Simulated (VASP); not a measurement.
# SrSnP (P4/nmm) in VASP: single point with PBEsol

Aim: the single point of SrSnP with PBEsol.

All numbers are computed with VASP 6.6.1; they aren't measurements. Logs are shortened: lines on timing, memory, paths and dates and some standing lists are left out, and cuts for length are marked.

**1. The cell of the first run**

Symmetry: P4/nmm, No. 129, tetragonal system. The conventional cell has a = 4.321 Å, b = 4.321 Å, c = 8.888 Å, α = 90.00°, β = 90.00°, γ = 90.00°. Within 4.0 Å of Sr (site symmetry 4mm) lie 5 P at 3.01 to 3.06 Å and 5 Sn at 3.42 to 3.94 Å. Sn (site symmetry 4mm) has 1 P at 2.46 Å and 4 Sn at 3.19 Å within 3.2 Å. Within 3.2 Å of P (site symmetry 4mm) lie 1 Sn at 2.46 Å and 5 Sr at 3.01 to 3.06 Å.

**2. Single point, PBEsol**

The input, POSCAR:

```
SrSnP
1.0
    4.3211963790      0.0000000000      0.0000000000
    0.0000000000      4.3211963790      0.0000000000
    0.0000000000      0.0000000000      8.8881104376
Sr Sn P
2 2 2
Direct
    0.0000000000      0.5000000000      0.6675254326
    0.5000000000      0.0000000000      0.3324745674
    0.5000000000      0.0000000000      0.9479529186
    0.0000000000      0.5000000000      0.0520470814
    0.0000000000      0.5000000000      0.3287222807
    0.5000000000      0.0000000000      0.6712777193
```

The input, INCAR.step1:

```
PREC = Accurate
ENCUT = 520
EDIFF = 1E-7
ISMEAR = 0
SIGMA = 0.1
LREAL = F
LASPH = T
NELM = 100
ALGO = Normal
ISIF = 2
LWAVE = F
LCHARG = T
GGA = PS
NBANDS = 38
```

The input, KPOINTS.step1:

```
Automatic mesh
0
Gamma
  8 8 4
```

The input, INCAR.step2:

```
PREC = Accurate
ENCUT = 520
EDIFF = 1E-7
ISMEAR = -5
SIGMA = 0.1
LREAL = F
LASPH = T
NELM = 100
ALGO = Normal
ISIF = 2
LWAVE = F
LCHARG = F
GGA = PS
LORBIT = 11
NEDOS = 1001
ICHARG = 11
```

The input, KPOINTS.step2:

```
Automatic mesh
0
Gamma
  12 12 6
```

Potentials or basis: VASP PAW PBE potentials, release 64 (Sr_sv, Sn_d, P).

The run is started by

```console
> cat potpaw_PBE.64/Sr_sv/POTCAR potpaw_PBE.64/Sn_d/POTCAR potpaw_PBE.64/P/POTCAR > POTCAR
> cp INCAR.step1 INCAR
> cp KPOINTS.step1 KPOINTS
> mpirun -np 1 vasp_std > vasp.out
> cp INCAR.step2 INCAR
> cp KPOINTS.step2 KPOINTS
> mpirun -np 1 vasp_std > vasp.out
```

OUTCAR:

```text
PREC = Accurate
   ENCUT = 520
   EDIFF = 1E-7
   ISMEAR = -5
   LREAL = F
   LASPH = T
   NELM = 100
   ISIF = 2
   GGA = PS
   LORBIT = 11
   ICHARG = 11

 ion  position               nearest neighbor table
   1  0.000  0.500  0.668-   5 3.01   6 3.06   6 3.06   6 3.06   6 3.06   4 3.42   3 3.94   3 3.94
                             3 3.94   3 3.94   2 4.27   2 4.27   2 4.27   2 4.27
   2  0.500  0.000  0.332-   6 3.01   5 3.06   5 3.06   5 3.06   5 3.06   3 3.42   4 3.94   4 3.94
                             4 3.94   4 3.94   1 4.27   1 4.27   1 4.27   1 4.27
   3  0.500  0.000  0.948-   6 2.46   4 3.19   4 3.19   4 3.19   4 3.19   2 3.42   1 3.94   1 3.94
                             1 3.94   1 3.94
   4  0.000  0.500  0.052-   5 2.46   3 3.19   3 3.19   3 3.19   3 3.19   1 3.42   2 3.94   2 3.94
                             2 3.94   2 3.94
   5  0.000  0.500  0.329-   4 2.46   1 3.01   2 3.06   2 3.06   2 3.06   2 3.06
   6  0.500  0.000  0.671-   3 2.46   2 3.01   1 3.06   1 3.06   1 3.06   1 3.06

  LATTYP: Found a simple tetragonal cell.
 ALAT       =     4.3211963790
 C/A-ratio  =     2.0568633448

  Lattice vectors:

 A1 = (   4.3211963790,   0.0000000000,   0.0000000000)
 A2 = (   0.0000000000,   4.3211963790,   0.0000000000)
 A3 = (   0.0000000000,   0.0000000000,   8.8881104376)

Analysis of symmetry for initial positions (statically):
=====================================================================
 Subroutine PRICEL returns:
 Original cell was already a primitive cell.

 Routine SETGRP: Setting up the symmetry group for a
 simple tetragonal supercell.

 Subroutine GETGRP returns: Found 16 space group operations
 (whereof  8 operations were pure point group operations)
 out of a pool of 16 trial point group operations.

The static configuration has the point symmetry D_2d.
 The point group associated with its full space group is D_4h.

Analysis of symmetry for dynamics (positions and initial velocities):
=====================================================================
 Subroutine PRICEL returns:
 Original cell was already a primitive cell.

 Routine SETGRP: Setting up the symmetry group for a
 simple tetragonal supercell.

 Subroutine GETGRP returns: Found 16 space group operations
 (whereof  8 operations were pure point group operations)
 out of a pool of 16 trial point group operations.

The dynamic configuration has the point symmetry D_2d.
 The point group associated with its full space group is D_4h.

 Subroutine INISYM returns: Found 16 space group operations
 (whereof  8 operations are pure point group operations),
[... 120 lines left out ...]
   EFERMI =   0.00;   METHOD = LEGACY
   ISMEAR =    -5;   SIGMA  =   0.10  broadening in eV -4-tet -1-fermi 0-gaus
   EFERMI_NEDOS =   21; number of points for ismear=-14 and -15
   IALGO  =     38    algorithm
   IMIX   =      4    mixing-type and parameters
     AMIX     =   0.40;   BMIX     =  1.00
     AMIX_MAG =   1.60;   BMIX_MAG =  1.00
  volume/ion in A,a.u.               =      27.66       186.66
  Fermi-wavevector in a.u.,A,eV,Ry     =   1.153130  2.179100 18.091793  1.329709
  Thomas-Fermi vector in A             =   2.289776
   LORBIT       =     11    0 simple, 1 ext, 2 COOP (PROOUT), +10 PAW based schemes
   GGA     = PS    functional components
   LHFCALC =     F    Hartree Fock is set to
   AEXX    =    0.0000 exact exchange contribution
   IVDW    =     0    specifies the selected vdW correction
   LEPSILON=     F    determine dielectric tensor
   LRPA    =     F    only Hartree local field effects (RPA)
 non-spin polarized calculation
 Fermi weights with tetrahedron method with Bloechl corrections
  energy-cutoff  :      520.00
  volume of cell :      165.97
 maximum number of plane-waves:      4544

 number of electron      58.0000010 magnetization

 Free energy of the ion-electron system (eV)
  ---------------------------------------------------
  ext. energy  EPLUGINS =         0.00000000
  ---------------------------------------------------
  free energy    TOTEN  =       -28.28618311 eV

  energy without entropy =      -28.28618311  energy(sigma->0) =      -28.28618311

 E-fermi :   4.7154     XC(G=0):  -9.5460

 val. band max:        4.7778010026   @ k =   0.2500   0.0000   0.0000
 cond. band min:       4.6264455267   @ k =   0.5000   0.1667   0.3333
 fundamental gap:     -0.1513554759
 Fermi energy:         4.7154251100

 k-point     1 :       0.0000    0.0000    0.0000
  band No.  band energies     occupation
      1     -30.0294      2.00000
      2     -30.0175      2.00000
      3     -16.8453      2.00000
      4     -16.7705      2.00000
      5     -16.7108      2.00000
      6     -16.6719      2.00000
[... 877 lines left out ...]
     33       7.6080      0.00000
     34       7.8509      0.00000

 [... further k-points ...]

------------------------ aborting loop because EDIFF is reached ----------------------------------------

  FORCE on cell =-STRESS in cart. coord.  units (eV):
  Direction    XX          YY          ZZ          XY          YZ          ZX
  --------------------------------------------------------------------------------------
  -------------------------------------------------------------------------------------
  Total       -0.0053818     -0.0053818     -0.1051510      0.0000000      0.0000000      0.0000000
  in kB       -0.0519542     -0.0519542     -1.0150950      0.0000000      0.0000000      0.0000000
  external PRESSURE =      -0.3730012 kB  Pullay stress =       0.0000000 kB

 VOLUME and BASIS-vectors are now :
 -----------------------------------------------------------------------------
  energy-cutoff  :      520.00
  volume of cell :      165.97
      direct lattice vectors                 reciprocal lattice vectors
     4.321196379  0.000000000  0.000000000     0.231417393  0.000000000  0.000000000
     0.000000000  4.321196379  0.000000000     0.000000000  0.231417393  0.000000000
     0.000000000  0.000000000  8.888110438     0.000000000  0.000000000  0.112509853

 POSITION                                       TOTAL-FORCE (eV/Angst)
 -----------------------------------------------------------------------------------
      0.00000      2.16060      5.93304         0.000000      0.000000      0.005718
      2.16060      0.00000      2.95507        -0.000000      0.000000     -0.005718
      2.16060      0.00000      8.42551         0.000000      0.000000     -0.006950
      0.00000      2.16060      0.46260         0.000000      0.000000      0.006950
      0.00000      2.16060      2.92172         0.000000      0.000000     -0.001722
      2.16060      0.00000      5.96639        -0.000000      0.000000      0.001722
 -----------------------------------------------------------------------------------
    total drift:                                0.000000      0.000000      0.000000

  FREE ENERGIE OF THE ION-ELECTRON SYSTEM (eV)
  ---------------------------------------------------
  free  energy   TOTEN  =       -28.2861831076 eV

  energy  without entropy=      -28.2861831076  energy(sigma->0) =      -28.28618311

 total charge

# of ion       s       p       d       tot
------------------------------------------
    1        2.013   5.752   0.234   7.999
    2        2.013   5.752   0.234   7.999
    3        1.208   1.067   9.985  12.260
    4        1.208   1.067   9.985  12.260
    5        1.038   1.485   0.000   2.523
    6        1.038   1.485   0.000   2.523
--------------------------------------------------
tot          8.520  16.607  20.437  45.564
```

OUTCAR.step1:

```text
PREC = Accurate
   ENCUT = 520
   EDIFF = 1E-7
   ISMEAR = 0
   LREAL = F
[... 1227 lines left out ...]
      2.16060      0.00000      8.42551        -0.000000     -0.000000     -0.008592
      0.00000      2.16060      0.46260         0.000000     -0.000000      0.008592
      0.00000      2.16060      2.92172         0.000000     -0.000000     -0.015314
      2.16060      0.00000      5.96639         0.000000      0.000000      0.015314
 -----------------------------------------------------------------------------------
    total drift:                                0.000000      0.000000      0.000000

  FREE ENERGIE OF THE ION-ELECTRON SYSTEM (eV)
  ---------------------------------------------------
  free  energy   TOTEN  =       -28.2892463257 eV

  energy  without entropy=      -28.2799241059  energy(sigma->0) =      -28.28458522
```

OSZICAR.step1:

```text
N       E                     dE             d eps       ncg     rms          rms(c)
DAV:   1     0.577840099785E+03    0.57784E+03   -0.26967E+04  3482   0.176E+03
DAV:   2     0.547052151878E+02   -0.52313E+03   -0.50527E+03  3442   0.499E+02
DAV:   3    -0.250227086718E+02   -0.79728E+02   -0.77908E+02  4688   0.169E+02
DAV:   4    -0.296636181385E+02   -0.46409E+01   -0.46098E+01  4792   0.388E+01
DAV:   5    -0.298691808970E+02   -0.20556E+00   -0.20531E+00  5944   0.688E+00    0.275E+01
DAV:   6    -0.282840499157E+02    0.15851E+01   -0.42086E+00  4828   0.974E+00    0.168E+01
DAV:   7    -0.283365197571E+02   -0.52470E-01   -0.17220E+00  4146   0.484E+00    0.325E+00
DAV:   8    -0.282904402133E+02    0.46080E-01   -0.46671E-01  4390   0.276E+00    0.110E+00
DAV:   9    -0.282894304004E+02    0.10098E-02   -0.76566E-02  4150   0.105E+00    0.344E-01
DAV:  10    -0.282891149328E+02    0.31547E-03   -0.70737E-03  4880   0.405E-01    0.162E-01
DAV:  11    -0.282892488032E+02   -0.13387E-03   -0.11160E-03  4160   0.145E-01    0.609E-02
DAV:  12    -0.282892418848E+02    0.69185E-05   -0.17455E-04  4952   0.636E-02    0.353E-02
DAV:  13    -0.282892468031E+02   -0.49183E-05   -0.36761E-05  4332   0.243E-02    0.715E-03
DAV:  14    -0.282892462731E+02    0.53004E-06   -0.50988E-06  4876   0.116E-02    0.231E-03
DAV:  15    -0.282892463257E+02   -0.52647E-07   -0.99000E-07  3580   0.379E-03
   1 F= -.28289246E+02 E0= -.28284585E+02  d E =-.932222E-02
```

It took 10 min on 1 thread of Intel Xeon Platinum 8488C (Sapphire Rapids), shared host; peak memory 0.67 GiB.

Results:

* Valence electrons inside the program's atomic spheres: Sr 8.00; Sn 12.26; P 2.52

Caveat: the PAW data sets were made with another functional, which shifts forces and pressure a little; spin-orbit coupling is left out, which moves the levels of the heavy elements.
